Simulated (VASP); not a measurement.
# NbCo3 (Pm-3m) in VASP: further runs

Aim: see how the results for NbCo3 move with the level of theory and the settings. Levels: PBEsol, BLYP, LDA. Tasks: single point.

All numbers are computed with VASP 6.6.1; they aren't measurements. Logs are shortened: lines on timing, memory, paths and dates and some standing lists are left out, and cuts for length are marked.

## 1. The cell of the first run

It takes space group Pm-3m (No. 221, cubic). Conventional cell: a = 3.614 Å, b = 3.614 Å, c = 3.614 Å, α = 90.00°, β = 90.00°, γ = 90.00°. Within 3.4 Å of Nb (site symmetry m-3m) lie 12 Co at 2.56 Å. Within 3.4 Å of Co (site symmetry 4/mmm) lie 4 Nb at 2.56 Å and 8 Co at 2.56 Å.

## 2. Single point, PBEsol, collinear spin, ferromagnetic start

INCAR

```
SYSTEM = NbCo3
PREC = Accurate
ENCUT = 520
EDIFF = 1E-7
ISMEAR = -1
SIGMA = 0.15
LREAL = .False.
LASPH = .True.
NELM = 150
ALGO = Normal
ISIF = 2
LWAVE = .False.
LCHARG = .False.
ISPIN = 2
MAGMOM = 0 2.5 2.5 2.5
LORBIT = 11
LMAXMIX = 4
GGA = PS
NBANDS = 32
```

KPOINTS

```
regular mesh
0
Gamma
  6 6 6
  0 0 0
```

POSCAR

```
NbCo3
1.0
    3.6144780000      0.0000000000      0.0000000000
    0.0000000000      3.6144780000      0.0000000000
    0.0000000000      0.0000000000      3.6144780000
Nb Co
1 3
Direct
    0.0000000000      0.0000000000      0.0000000000
    0.5000000000      0.5000000000      0.0000000000
    0.0000000000      0.5000000000      0.5000000000
    0.5000000000      0.0000000000      0.5000000000
```

Potentials or basis: VASP PAW PBE potentials, release 64 (Nb_sv, Co).

Command:

```
> cat potpaw_PBE.64/Nb_sv/POTCAR potpaw_PBE.64/Co/POTCAR > POTCAR
> mpirun -np 1 vasp_std > vasp.out
```

OUTCAR:

```text
SYSTEM = NbCo3
   PREC = Accurate
   ENCUT = 520
   EDIFF = 1E-7
   ISMEAR = -1
   LREAL = .False.
   LASPH = .True.
   NELM = 150
   ISIF = 2
   ISPIN = 2
   LORBIT = 11
   GGA = PS

 ion  position               nearest neighbor table
   1  0.000  0.000  0.000-   2 2.56   3 2.56   4 2.56   3 2.56   4 2.56   2 2.56   3 2.56   3 2.56
                             2 2.56   4 2.56   4 2.56   2 2.56
   2  0.500  0.500  0.000-   1 2.56   3 2.56   4 2.56   3 2.56   4 2.56   1 2.56   4 2.56   4 2.56
                             1 2.56   3 2.56   3 2.56   1 2.56
   3  0.000  0.500  0.500-   1 2.56   2 2.56   4 2.56   1 2.56   2 2.56   1 2.56   4 2.56   1 2.56
                             2 2.56   4 2.56   2 2.56   4 2.56
   4  0.500  0.000  0.500-   1 2.56   2 2.56   3 2.56   1 2.56   2 2.56   2 2.56   3 2.56   2 2.56
                             1 2.56   3 2.56   1 2.56   3 2.56

  LATTYP: Found a simple cubic cell.
 ALAT       =     3.6144780000

  Lattice vectors:

 A1 = (   3.6144780000,   0.0000000000,   0.0000000000)
 A2 = (   0.0000000000,   3.6144780000,   0.0000000000)
 A3 = (   0.0000000000,   0.0000000000,   3.6144780000)

Analysis of symmetry for initial positions (statically):
=====================================================================
 Subroutine PRICEL returns:
 Original cell was already a primitive cell.

 Routine SETGRP: Setting up the symmetry group for a
 simple cubic supercell.

 Subroutine GETGRP returns: Found 48 space group operations
 (whereof 48 operations were pure point group operations)
 out of a pool of 48 trial point group operations.

The static configuration has the point symmetry O_h .

Analysis of symmetry for dynamics (positions and initial velocities):
=====================================================================
 Subroutine PRICEL returns:
 Original cell was already a primitive cell.

 Routine SETGRP: Setting up the symmetry group for a
 simple cubic supercell.

 Subroutine GETGRP returns: Found 48 space group operations
 (whereof 48 operations were pure point group operations)
 out of a pool of 48 trial point group operations.

The dynamic configuration has the point symmetry O_h .

Analysis of structural, dynamic, and magnetic symmetry:
=====================================================================
 Subroutine PRICEL returns:
 Original cell was already a primitive cell.

 Routine SETGRP: Setting up the symmetry group for a
 simple cubic supercell.

 Subroutine GETGRP returns: Found 48 space group operations
 (whereof 48 operations were pure point group operations)
 out of a pool of 48 trial point group operations.

The overall configuration has the point symmetry O_h .

 Subroutine INISYM returns: Found 48 space group operations
 (whereof 48 operations are pure point group operations),
 and found     1 'primitive' translations

----------------------------------------------------------------------------------------

                                     Primitive cell

  volume of cell :      47.2212

  direct lattice vectors                    reciprocal lattice vectors
     3.614478000  0.000000000  0.000000000     0.276665123  0.000000000  0.000000000
     0.000000000  3.614478000  0.000000000     0.000000000  0.276665123  0.000000000
     0.000000000  0.000000000  3.614478000     0.000000000  0.000000000  0.276665123

  length of vectors
     3.614478000  3.614478000  3.614478000     0.276665123  0.276665123  0.276665123

  position of ions in fractional coordinates (direct lattice)
     0.000000000  0.000000000  0.000000000
     0.500000000  0.500000000  0.000000000
     0.000000000  0.500000000  0.500000000
     0.500000000  0.000000000  0.500000000

  ion indices of the primitive-cell ions
   primitive index   ion index
                 1           1
                 2           2
                 3           3
                 4           4

----------------------------------------------------------------------------------------

 KPOINTS: regular mesh

Automatic generation of k-mesh.
 Grid dimensions read from file:
 generate k-points for:    6    6    6

 Generating k-lattice:

  Cartesian coordinates                     Fractional coordinates (reciprocal lattice)
     0.046110854  0.000000000  0.000000000     0.166666667  0.000000000  0.000000000
     0.000000000  0.046110854  0.000000000     0.000000000  0.166666667  0.000000000
     0.000000000  0.000000000  0.046110854     0.000000000  0.000000000  0.166666667

  Length of vectors
     0.046110854  0.046110854  0.046110854

  Shift w.r.t. Gamma in fractional coordinates (k-lattice)
     0.000000000  0.000000000  0.000000000

 Subroutine IBZKPT returns following result:
 ===========================================

 Found     20 irreducible k-points:

 Following reciprocal coordinates:
            Coordinates               Weight
  0.000000  0.000000  0.000000      1.000000
  0.166667  0.000000  0.000000      6.000000
  0.333333  0.000000  0.000000      6.000000
  0.500000  0.000000  0.000000      3.000000
  0.166667  0.166667  0.000000     12.000000
  0.333333  0.166667  0.000000     24.000000
[... 12 lines left out ...]
  0.500000  0.500000  0.333333      6.000000
  0.500000  0.500000  0.500000      1.000000
   k-points           NKPTS =     20   k-points in BZ     NKDIM =     20   number of bands    NBANDS=     32
   number of dos      NEDOS =    301   number of ions     NIONS =      4
   total plane-waves  NPLWV =  21952
   dimension x,y,z NGX =    28 NGY =   28 NGZ =   28
   dimension x,y,z NGXF=    56 NGYF=   56 NGZF=   56
   ions per type =               1   3
   NGX,Y,Z   is equivalent  to a cutoff of  12.88, 12.88, 12.88 a.u.
   NGXF,Y,Z  is equivalent  to a cutoff of  25.76, 25.76, 25.76 a.u.
 SYSTEM =  NbCo3
   PREC   = accura    normal or accurate (medium, high low for compatibility)
   ISTART =      0    job   : 0-new  1-cont  2-samecut
   ICHARG =      2    charge: 1-file 2-atom 10-const
   ISPIN  =      2    spin polarized calculation?
   LNONCOLLINEAR =      F non collinear calculations
   LSORBIT =      F    spin-orbit coupling
   LASPH  =      T    aspherical Exc in radial PAW
   ENCUT  =  520.0 eV  38.22 Ry    6.18 a.u.   6.72  6.72  6.72*2*pi/ulx,y,z
   NELM   =    150;   NELMIN=  2; NELMDL= -5     # of ELM steps
   EDIFF  = 0.1E-06   stopping-criterion for ELM
   LREAL  =      F    real-space projection
   EDIFFG = 0.1E-05   stopping-criterion for IOM
   NSW    =      0    number of steps for IOM
   IBRION =     -1    ionic relax: 0-MD 1-quasi-New 2-CG
   NFREE  =      0    steps in history (QN), initial steepest desc. (CG)
   ISIF   =      2    stress and relaxation
   ISYM   =      2    0-nonsym 1-usesym 2-fastsym
   POTIM  = 0.5000    time-step for ionic-motion
   TEBEG  =    0.0;   TEEND  =   0.0 temperature during run
   PSTRESS=    0.0 pullay stress
   NELECT =      40.0000    total number of electrons
   NUPDOWN=      -1.0000    fix difference up-down
   EMIN   =  10.00;   EMAX   =-10.00  energy-range for DOS
   EFERMI =   0.00;   METHOD = LEGACY
   ISMEAR =    -1;   SIGMA  =   0.15  broadening in eV -4-tet -1-fermi 0-gaus
   EFERMI_NEDOS =   21; number of points for ismear=-14 and -15
   IALGO  =     38    algorithm
   IMIX   =      4    mixing-type and parameters
     AMIX     =   0.40;   BMIX     =  1.00
     AMIX_MAG =   1.60;   BMIX_MAG =  1.00
  volume/ion in A,a.u.               =      11.81        79.67
  Fermi-wavevector in a.u.,A,eV,Ry     =   1.548992  2.927171 32.645505  2.399377
  Thomas-Fermi vector in A             =   2.653863
   LORBIT       =     11    0 simple, 1 ext, 2 COOP (PROOUT), +10 PAW based schemes
   GGA     = PS    functional components
   LHFCALC =     F    Hartree Fock is set to
   AEXX    =    0.0000 exact exchange contribution
   IVDW    =     0    specifies the selected vdW correction
   LEPSILON=     F    determine dielectric tensor
   LRPA    =     F    only Hartree local field effects (RPA)
 spin polarized calculation
  energy-cutoff  :      520.00
  volume of cell :       47.22
 maximum number of plane-waves:      1328
 NGX is ok and might be reduce to    28
   NGX = 13   NGY = 13   NGZ = 13

 number of electron      40.0000028 magnetization       0.0094085

 number of electron      40.0000028 magnetization      -0.0006950

 Free energy of the ion-electron system (eV)
  ---------------------------------------------------
  ext. energy  EPLUGINS =         0.00000000
  ---------------------------------------------------
  free energy    TOTEN  =       -35.14544668 eV

  energy without entropy =      -34.82263955  energy(sigma->0) =      -34.98404311

 E-fermi :  11.3416     XC(G=0): -13.6436

 val. band max:       11.3157024109   @ k =   0.5000   0.3333   0.1667
 cond. band min:      11.3926934270   @ k =   0.1667   0.0000   0.0000
 fundamental gap:      0.0769910161
 Fermi energy:        11.3416263272

 spin component 1

 k-point     1 :       0.0000    0.0000    0.0000
  band No.  band energies     occupation
      1     -43.3860      1.00000
      2     -19.4779      1.00000
      3     -19.4779      1.00000
      4     -19.4779      1.00000
      5       3.1508      1.00000
      6       6.1562      1.00000
[... 689 lines left out ...]
     31      21.1910      0.00000
     32      21.1910      0.00000
 Fermi energy:        11.3416263272

 spin component 2

 k-point     1 :       0.0000    0.0000    0.0000
  band No.  band energies     occupation
      1     -43.3859      1.00000
      2     -19.4778      1.00000
      3     -19.4778      1.00000
      4     -19.4778      1.00000
      5       3.1508      1.00000
      6       6.1561      1.00000
[... 689 lines left out ...]
     31      21.1910      0.00000
     32      21.1910      0.00000

------------------------ aborting loop because EDIFF is reached ----------------------------------------

  FORCE on cell =-STRESS in cart. coord.  units (eV):
  Direction    XX          YY          ZZ          XY          YZ          ZX
  --------------------------------------------------------------------------------------
  -------------------------------------------------------------------------------------
  Total       -1.5766367     -1.5766367     -1.5766367      0.0000000      0.0000000      0.0000000
  in kB      -53.4940460    -53.4940460    -53.4940460      0.0000000      0.0000000      0.0000000
  external PRESSURE =     -53.4940460 kB  Pullay stress =       0.0000000 kB

 VOLUME and BASIS-vectors are now :
 -----------------------------------------------------------------------------
  energy-cutoff  :      520.00
  volume of cell :       47.22
      direct lattice vectors                 reciprocal lattice vectors
     3.614478000  0.000000000  0.000000000     0.276665123  0.000000000  0.000000000
     0.000000000  3.614478000  0.000000000     0.000000000  0.276665123  0.000000000
     0.000000000  0.000000000  3.614478000     0.000000000  0.000000000  0.276665123

 POSITION                                       TOTAL-FORCE (eV/Angst)
 -----------------------------------------------------------------------------------
      0.00000      0.00000      0.00000         0.000000      0.000000      0.000000
      1.80724      1.80724      0.00000         0.000000      0.000000      0.000000
      0.00000      1.80724      1.80724         0.000000      0.000000      0.000000
      1.80724      0.00000      1.80724         0.000000      0.000000      0.000000
 -----------------------------------------------------------------------------------
    total drift:                                0.000000      0.000000      0.000000

  FREE ENERGIE OF THE ION-ELECTRON SYSTEM (eV)
  ---------------------------------------------------
  free  energy   TOTEN  =       -35.1454466760 eV

  energy  without entropy=      -34.8226395482  energy(sigma->0) =      -34.98404311

 total charge

# of ion       s       p       d       tot
------------------------------------------
    1        2.249   6.047   2.429  10.725
    2        0.511   0.536   7.356   8.404
    3        0.511   0.536   7.356   8.404
    4        0.511   0.536   7.356   8.404
--------------------------------------------------
tot          3.783   7.655  24.497  35.936

 magnetization (x)

# of ion       s       p       d       tot
------------------------------------------
    1        0.000   0.000   0.000   0.000
    2        0.000   0.000  -0.000  -0.000
    3        0.000   0.000  -0.000  -0.000
    4        0.000   0.000  -0.000  -0.000
--------------------------------------------------
tot          0.000   0.000  -0.001  -0.001
```

Run time: 2 min. Hardware: 1 thread of AMD EPYC 7R13, shared host; peak memory 0.17 GiB.

What came out:

```yaml
Free_energy: -35.1454 eV
Pressure: -5.3 GPa
Band_gap_on_the_k_mesh: zero (filled and empty bands overlap)
Net_moment: 0.00 μB per cell
Valence_electrons_inside_the_program's_atomic_spheres: Nb 10.72; Co 8.40
```

Levels at points of the mesh, in eV from the Fermi level:
Spin up:
```csv
k point,band 16,band 17,band 18,band 19,band 20,band 21,band 22,band 23,band 24,band 25
"(0.00, 0.00, 0.00)",-0.27,0.20,0.49,0.49,0.49,2.35,2.35,3.23,3.23,3.23
"(0.50, 0.00, 0.00)",-0.86,-0.79,-0.79,-0.77,-0.10,0.49,0.60,0.60,1.55,2.36
"(0.50, 0.50, 0.00)",-1.97,-1.11,-0.94,-0.94,-0.71,-0.51,1.27,1.27,1.99,1.99
"(0.50, 0.50, 0.50)",-1.47,-0.32,0.26,0.26,0.26,1.05,1.05,1.05,1.92,1.92
```
Spin down:
| k point | band 16 | band 17 | band 18 | band 19 | band 20 | band 21 | band 22 | band 23 | band 24 | band 25 |
| --- | --- | --- | --- | --- | --- | --- | --- | --- | --- | --- |
| (0.00, 0.00, 0.00) | -0.27 | 0.20 | 0.49 | 0.49 | 0.49 | 2.35 | 2.35 | 3.23 | 3.23 | 3.23 |
| (0.50, 0.00, 0.00) | -0.86 | -0.80 | -0.80 | -0.77 | -0.10 | 0.49 | 0.60 | 0.60 | 1.55 | 2.36 |
| (0.50, 0.50, 0.00) | -1.97 | -1.11 | -0.94 | -0.94 | -0.71 | -0.51 | 1.27 | 1.27 | 1.99 | 1.99 |
| (0.50, 0.50, 0.50) | -1.47 | -0.32 | 0.26 | 0.26 | 0.26 | 1.05 | 1.05 | 1.05 | 1.92 | 1.92 |

Caveat: the cell stands under tension; the PAW data sets were made with another functional, which shifts forces and pressure a little.

[end of part 1 of 2]
